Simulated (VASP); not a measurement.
# SnPt3 (Pm-3m) in VASP: relaxation of cell and atoms with r2SCAN

Aim: the relaxation of cell and atoms of SnPt3 with r2SCAN.

Everything below comes from runs of VASP 6.6.1. Logs are shortened: lines on timing, memory, paths and dates and some standing lists are left out, and cuts for length are marked.

## Step 1: The cell of the first run

The structure is cubic, space group Pm-3m (No. 221). The conventional cell has a = 4.000 Å, b = 4.000 Å, c = 4.000 Å, α = 90.00°, β = 90.00°, γ = 90.00°. Sn (site symmetry m-3m) has 12 Pt at 2.83 Å within 3.7 Å. Pt (site symmetry 4/mmm) has 4 Sn at 2.83 Å and 8 Pt at 2.83 Å within 3.7 Å.

## Step 2: Relaxation of cell and atoms, r2SCAN

POSCAR

```
SnPt3
1.0
    4.0000000000      0.0000000000      0.0000000000
    0.0000000000      4.0000000000      0.0000000000
    0.0000000000      0.0000000000      4.0000000000
Sn Pt
1 3
Direct
    0.0000000000      0.0000000000      0.0000000000
    0.0000000000      0.5000000000      0.5000000000
    0.5000000000      0.0000000000      0.5000000000
    0.5000000000      0.5000000000      0.0000000000
```

INCAR.step1

```
PREC = Accurate ; ENCUT = 600
ISMEAR = -1 ; SIGMA = 0.1
LREAL = False ; LASPH = True
NELM = 100 ; GGA = PE
ALGO = Normal ; EDIFF = 1E-4
LWAVE = True ; LCHARG = False
```

INCAR.step2

```
PREC = Accurate ; ENCUT = 600
EDIFF = 1E-6 ; ISMEAR = -1
SIGMA = 0.1 ; LREAL = False
LASPH = True ; NELM = 100
ALGO = Normal ; ISIF = 3
LWAVE = False ; LCHARG = False
METAGGA = R2SCAN ; LMIXTAU = True
IBRION = 2 ; NSW = 80
EDIFFG = -0.01 ; ISTART = 1
```

KPOINTS

```
regular mesh
0
Gamma
  8 8 8
```

Potentials or basis: VASP PAW PBE potentials, release 64 (Sn_d, Pt).

The run is started by

```
$ cat potpaw_PBE.64/Sn_d/POTCAR potpaw_PBE.64/Pt/POTCAR > POTCAR
$ cp INCAR.step1 INCAR
$ mpirun -np 1 vasp_std > vasp.out
$ cp INCAR.step2 INCAR
$ mpirun -np 1 vasp_std > vasp.out
```

OUTCAR:

```text
PREC = Accurate
   ENCUT = 600
   EDIFF = 1E-6
   ISMEAR = -1
   LREAL = False
   LASPH = True
   NELM = 100
   ISIF = 3
   METAGGA = R2SCAN
   IBRION = 2
   NSW = 80
   EDIFFG = -0.01
   ISTART = 1

 ion  position               nearest neighbor table
   1  0.000  0.000  0.000-   2 2.83   3 2.83   4 2.83   2 2.83   3 2.83   2 2.83   4 2.83   2 2.83
                             3 2.83   4 2.83   3 2.83   4 2.83
   2  0.000  0.500  0.500-   1 2.83   3 2.83   4 2.83   1 2.83   4 2.83   1 2.83   3 2.83   1 2.83
                             3 2.83   4 2.83   4 2.83   3 2.83
   3  0.500  0.000  0.500-   1 2.83   2 2.83   4 2.83   1 2.83   4 2.83   2 2.83   4 2.83   4 2.83
                             1 2.83   2 2.83   1 2.83   2 2.83
   4  0.500  0.500  0.000-   1 2.83   2 2.83   3 2.83   2 2.83   3 2.83   1 2.83   3 2.83   3 2.83
                             1 2.83   2 2.83   2 2.83   1 2.83

  LATTYP: Found a simple cubic cell.
 ALAT       =     4.0000000000

  Lattice vectors:

 A1 = (   4.0000000000,   0.0000000000,   0.0000000000)
 A2 = (   0.0000000000,   4.0000000000,   0.0000000000)
 A3 = (   0.0000000000,   0.0000000000,   4.0000000000)

Analysis of symmetry for initial positions (statically):
=====================================================================
 Subroutine PRICEL returns:
 Original cell was already a primitive cell.

 Routine SETGRP: Setting up the symmetry group for a
 simple cubic supercell.

 Subroutine GETGRP returns: Found 48 space group operations
 (whereof 48 operations were pure point group operations)
 out of a pool of 48 trial point group operations.

The static configuration has the point symmetry O_h .

Analysis of symmetry for dynamics (positions and initial velocities):
=====================================================================
 Subroutine PRICEL returns:
 Original cell was already a primitive cell.

 Routine SETGRP: Setting up the symmetry group for a
 simple cubic supercell.

 Subroutine GETGRP returns: Found 48 space group operations
 (whereof 48 operations were pure point group operations)
 out of a pool of 48 trial point group operations.

The dynamic configuration has the point symmetry O_h .

 Subroutine INISYM returns: Found 48 space group operations
 (whereof 48 operations are pure point group operations),
 and found     1 'primitive' translations

----------------------------------------------------------------------------------------

                                     Primitive cell

  volume of cell :      64.0000

  direct lattice vectors                    reciprocal lattice vectors
     4.000000000  0.000000000  0.000000000     0.250000000  0.000000000  0.000000000
     0.000000000  4.000000000  0.000000000     0.000000000  0.250000000  0.000000000
     0.000000000  0.000000000  4.000000000     0.000000000  0.000000000  0.250000000

  length of vectors
     4.000000000  4.000000000  4.000000000     0.250000000  0.250000000  0.250000000

  position of ions in fractional coordinates (direct lattice)
     0.000000000  0.000000000  0.000000000
     0.000000000  0.500000000  0.500000000
     0.500000000  0.000000000  0.500000000
     0.500000000  0.500000000  0.000000000

  ion indices of the primitive-cell ions
   primitive index   ion index
                 1           1
                 2           2
                 3           3
                 4           4

----------------------------------------------------------------------------------------

 KPOINTS: regular mesh

Automatic generation of k-mesh.
 Grid dimensions read from file:
 generate k-points for:    8    8    8

 Generating k-lattice:

  Cartesian coordinates                     Fractional coordinates (reciprocal lattice)
     0.031250000  0.000000000  0.000000000     0.125000000  0.000000000  0.000000000
     0.000000000  0.031250000  0.000000000     0.000000000  0.125000000  0.000000000
     0.000000000  0.000000000  0.031250000     0.000000000  0.000000000  0.125000000

  Length of vectors
     0.031250000  0.031250000  0.031250000

  Shift w.r.t. Gamma in fractional coordinates (k-lattice)
     0.000000000  0.000000000  0.000000000

 Subroutine IBZKPT returns following result:
 ===========================================

 Found     35 irreducible k-points:

 Following reciprocal coordinates:
            Coordinates               Weight
  0.000000  0.000000  0.000000      1.000000
  0.125000  0.000000  0.000000      6.000000
  0.250000  0.000000  0.000000      6.000000
  0.375000  0.000000  0.000000      6.000000
  0.500000  0.000000  0.000000      3.000000
  0.125000  0.125000  0.000000     12.000000
[... 16 lines left out ...]
  0.375000  0.375000  0.125000     24.000000
  0.500000  0.375000  0.125000     24.000000
 [... further k-points ...]
   k-points           NKPTS =     35   k-points in BZ     NKDIM =     35   number of bands    NBANDS=     26
   number of dos      NEDOS =    301   number of ions     NIONS =      4
   total plane-waves  NPLWV =  32768
   dimension x,y,z NGX =    32 NGY =   32 NGZ =   32
   dimension x,y,z NGXF=    64 NGYF=   64 NGZF=   64
   ions per type =               1   3
   NGX,Y,Z   is equivalent  to a cutoff of  13.30, 13.30, 13.30 a.u.
   NGXF,Y,Z  is equivalent  to a cutoff of  26.60, 26.60, 26.60 a.u.
 SYSTEM =  unknown system
   PREC   = accura    normal or accurate (medium, high low for compatibility)
   ISTART =      1    job   : 0-new  1-cont  2-samecut
   ICHARG =      0    charge: 1-file 2-atom 10-const
   ISPIN  =      1    spin polarized calculation?
   LNONCOLLINEAR =      F non collinear calculations
   LSORBIT =      F    spin-orbit coupling
   LASPH  =      T    aspherical Exc in radial PAW
   ENCUT  =  600.0 eV  44.10 Ry    6.64 a.u.   7.99  7.99  7.99*2*pi/ulx,y,z
   NELM   =    100;   NELMIN=  2; NELMDL=  0     # of ELM steps
   EDIFF  = 0.1E-05   stopping-criterion for ELM
   LREAL  =      F    real-space projection
   EDIFFG = -.1E-01   stopping-criterion for IOM
   NSW    =     80    number of steps for IOM
   IBRION =      2    ionic relax: 0-MD 1-quasi-New 2-CG
   NFREE  =      1    steps in history (QN), initial steepest desc. (CG)
   ISIF   =      3    stress and relaxation
   ISYM   =      2    0-nonsym 1-usesym 2-fastsym
   POTIM  = 0.5000    time-step for ionic-motion
   TEBEG  =    0.0;   TEEND  =   0.0 temperature during run
   PSTRESS=    0.0 pullay stress
   NELECT =      44.0000    total number of electrons
   NUPDOWN=      -1.0000    fix difference up-down
   EMIN   =  10.00;   EMAX   =-10.00  energy-range for DOS
   EFERMI =   0.00;   METHOD = LEGACY
   ISMEAR =    -1;   SIGMA  =   0.10  broadening in eV -4-tet -1-fermi 0-gaus
   EFERMI_NEDOS =   21; number of points for ismear=-14 and -15
   IALGO  =     38    algorithm
   IMIX   =      4    mixing-type and parameters
     AMIX     =   0.40;   BMIX     =  1.00
     AMIX_MAG =   1.60;   BMIX_MAG =  1.00
  volume/ion in A,a.u.               =      16.00       107.97
  Fermi-wavevector in a.u.,A,eV,Ry     =   1.444882  2.730431 28.404667  2.087684
  Thomas-Fermi vector in A             =   2.563127
   LORBIT       =      0    0 simple, 1 ext, 2 COOP (PROOUT), +10 PAW based schemes
   METAGGA = R2SCAN    functional components
   LHFCALC =     F    Hartree Fock is set to
   AEXX    =    0.0000 exact exchange contribution
   IVDW    =     0    specifies the selected vdW correction
   LEPSILON=     F    determine dielectric tensor
   LRPA    =     F    only Hartree local field effects (RPA)
 conjugate gradient relaxation of ions
 non-spin polarized calculation
  energy-cutoff  :      600.00
  volume of cell :       64.00
 maximum number of plane-waves:      2176
 NGX is ok and might be reduce to    32
   NGX = 15   NGY = 15   NGZ = 15

--------------------------------------- Ionic step        1  -------------------------------------------

 number of electron      44.0000016 magnetization

 Free energy of the ion-electron system (eV)
  ---------------------------------------------------
  ext. energy  EPLUGINS =         0.00000000
  ---------------------------------------------------
  free energy    TOTEN  =      -180.80836091 eV

  energy without entropy =     -180.76935610  energy(sigma->0) =     -180.78885850

------------------------ aborting loop because EDIFF is reached ----------------------------------------

  FORCE on cell =-STRESS in cart. coord.  units (eV):
  Direction    XX          YY          ZZ          XY          YZ          ZX
  --------------------------------------------------------------------------------------
  -------------------------------------------------------------------------------------
  Total        2.0818166      2.0818166      2.0818166      0.0000000     -0.0000000      0.0000000
  in kB       52.1162411     52.1162411     52.1162411      0.0000000     -0.0000000      0.0000000
  external PRESSURE =      52.1162411 kB  Pullay stress =       0.0000000 kB

 VOLUME and BASIS-vectors are now :
 -----------------------------------------------------------------------------
  energy-cutoff  :      600.00
  volume of cell :       64.00
      direct lattice vectors                 reciprocal lattice vectors
     4.000000000  0.000000000  0.000000000     0.250000000  0.000000000  0.000000000
     0.000000000  4.000000000  0.000000000     0.000000000  0.250000000  0.000000000
     0.000000000  0.000000000  4.000000000     0.000000000  0.000000000  0.250000000
[... 39 lines left out ...]
 POSITION                                       TOTAL-FORCE (eV/Angst)
 -----------------------------------------------------------------------------------
      0.00000      0.00000      0.00000         0.000000      0.000000      0.000000
     -0.00000      2.05022      2.05022        -0.000000     -0.000000      0.000000
      2.05022     -0.00000      2.05022         0.000000     -0.000000      0.000000
      2.05022      2.05022      0.00000         0.000000      0.000000      0.000000
 -----------------------------------------------------------------------------------
    total drift:                                0.000000     -0.000000     -0.000000

  FREE ENERGIE OF THE ION-ELECTRON SYSTEM (eV)
  ---------------------------------------------------
  free  energy   TOTEN  =      -180.7130820318 eV

  energy  without entropy=     -180.6717482472  energy(sigma->0) =     -180.69241514

--------------------------------------- Ionic step        3  -------------------------------------------

 number of electron      44.0000021 magnetization

 Free energy of the ion-electron system (eV)
  ---------------------------------------------------
  ext. energy  EPLUGINS =         0.00000000
  ---------------------------------------------------
  free energy    TOTEN  =      -180.83084850 eV

  energy without entropy =     -180.79110555  energy(sigma->0) =     -180.81097703

 E-fermi :  11.4221     XC(G=0): -14.1215

 val. band max:       11.3977082419   @ k =   0.5000   0.3750   0.3750
 cond. band min:      11.4531802783   @ k =   0.5000   0.3750   0.3750
 fundamental gap:      0.0554720364
 Fermi energy:        11.4220778048

 k-point     1 :       0.0000    0.0000    0.0000
  band No.  band energies     occupation
      1     -11.3000      2.00000
      2     -11.3000      2.00000
      3     -11.2897      2.00000
      4     -11.2897      2.00000
      5     -11.2897      2.00000
      6      -0.8000      2.00000
[... 18 lines left out ...]
     25      14.5678      0.00000
     26      17.8305      0.00000
[... 644 lines left out ...]
      4     -11.2681      2.00000
      5     -11.2406      2.00000
      6       2.0898      2.00000
[... 18 lines left out ...]
     25      15.0274      0.00000
     26      17.0875      0.00000

 [... further k-points ...]

------------------------ aborting loop because EDIFF is reached ----------------------------------------

  FORCE on cell =-STRESS in cart. coord.  units (eV):
  Direction    XX          YY          ZZ          XY          YZ          ZX
  --------------------------------------------------------------------------------------
  -------------------------------------------------------------------------------------
  Total       -0.0329726     -0.0329726     -0.0329726     -0.0000000      0.0000000     -0.0000000
  in kB       -0.8071726     -0.8071726     -0.8071726     -0.0000000      0.0000000     -0.0000000
  external PRESSURE =      -0.8071726 kB  Pullay stress =       0.0000000 kB

 VOLUME and BASIS-vectors are now :
 -----------------------------------------------------------------------------
  energy-cutoff  :      600.00
  volume of cell :       65.45
      direct lattice vectors                 reciprocal lattice vectors
     4.029945458 -0.000000000  0.000000000     0.248142316 -0.000000000  0.000000000
     0.000000000  4.029945458  0.000000000     0.000000000  0.248142316  0.000000000
    -0.000000000 -0.000000000  4.029945458    -0.000000000 -0.000000000  0.248142316

 POSITION                                       TOTAL-FORCE (eV/Angst)
 -----------------------------------------------------------------------------------
      0.00000      0.00000      0.00000         0.000000      0.000000      0.000000
     -0.00000      2.01497      2.01497        -0.000000     -0.000000      0.000000
      2.01497     -0.00000      2.01497         0.000000     -0.000000      0.000000
      2.01497      2.01497      0.00000         0.000000      0.000000      0.000000
 -----------------------------------------------------------------------------------
    total drift:                                0.000000     -0.000000     -0.000000

  FREE ENERGIE OF THE ION-ELECTRON SYSTEM (eV)
  ---------------------------------------------------
  free  energy   TOTEN  =      -180.8308485009 eV

  energy  without entropy=     -180.7911055529  energy(sigma->0) =     -180.81097703

 reached required accuracy - stopping structural energy minimisation
```

Wall time 6.1 min (1 thread of Oxide Virtual Turin-like, shared host); peak memory 0.21 GiB.

Results:

```yaml
Free_energy: -180.8308 eV
Relaxed_volume: 16.36 Å³/atom
Relaxed_cell: a = 4.030 Å, b = 4.030 Å, c = 4.030 Å, α = 90.00°, β = 90.00°, γ = 90.00°
Space_group_after_relaxing_to_0.1_Å: Pm-3m (No. 221)
Energy_gained_by_relaxing: 5.6 meV/atom
Ionic_steps: 3
Pressure_after_relaxing: -0.1 GPa
Band_gap_on_the_k_mesh: zero (bands 22 and 23 overlap by 0.48 eV)
```

Step by step:
```csv
step,energy change (eV),largest force (eV/Å),pressure (GPa),volume (Å³)
1,0.0000,0.0000,5.21,64.00
2,0.0953,0.0000,-10.11,68.94
3,-0.0225,0.0000,-0.08,65.45
```

Final structure:
```yaml
crystal:
  lattice:
    - [4.02995, 0.00000, 0.00000]
    - [0.00000, 4.02995, 0.00000]
    - [0.00000, 0.00000, 4.02995]
  atoms:
    - { symbol: Sn, position: [0.00000, 0.00000, 0.00000] }
    - { symbol: Pt, position: [0.00000, 0.50000, 0.50000] }
    - { symbol: Pt, position: [0.50000, 0.00000, 0.50000] }
    - { symbol: Pt, position: [0.50000, 0.50000, 0.00000] }
```

Levels at points of the mesh, in eV from the Fermi level:
```tsv
k point	band 18	band 19	band 20	band 21	band 22	band 23	band 24	band 25	band 26
(0.00, 0.00, 0.00)	-1.23	-1.23	-1.23	-0.51	0.10	0.10	0.10	3.15	6.41
(0.50, 0.00, 0.00)	-2.54	-2.54	-2.45	-1.25	0.10	2.07	4.08	4.08	5.51
(0.50, 0.50, 0.00)	-2.85	-2.73	-2.18	-1.94	-1.59	0.90	0.90	5.49	6.95
(0.50, 0.50, 0.50)	-2.75	-2.19	-2.19	-0.57	-0.38	-0.38	-0.38	1.01	3.70
```

Caveat: the PAW data sets were made with another functional, which shifts forces and pressure a little; spin-orbit coupling is left out, which moves the levels of the heavy elements. Zero-point motion and thermal expansion aren't in these numbers.

The gap in the log of VASP goes by the Fermi energy; the results here count the filled bands.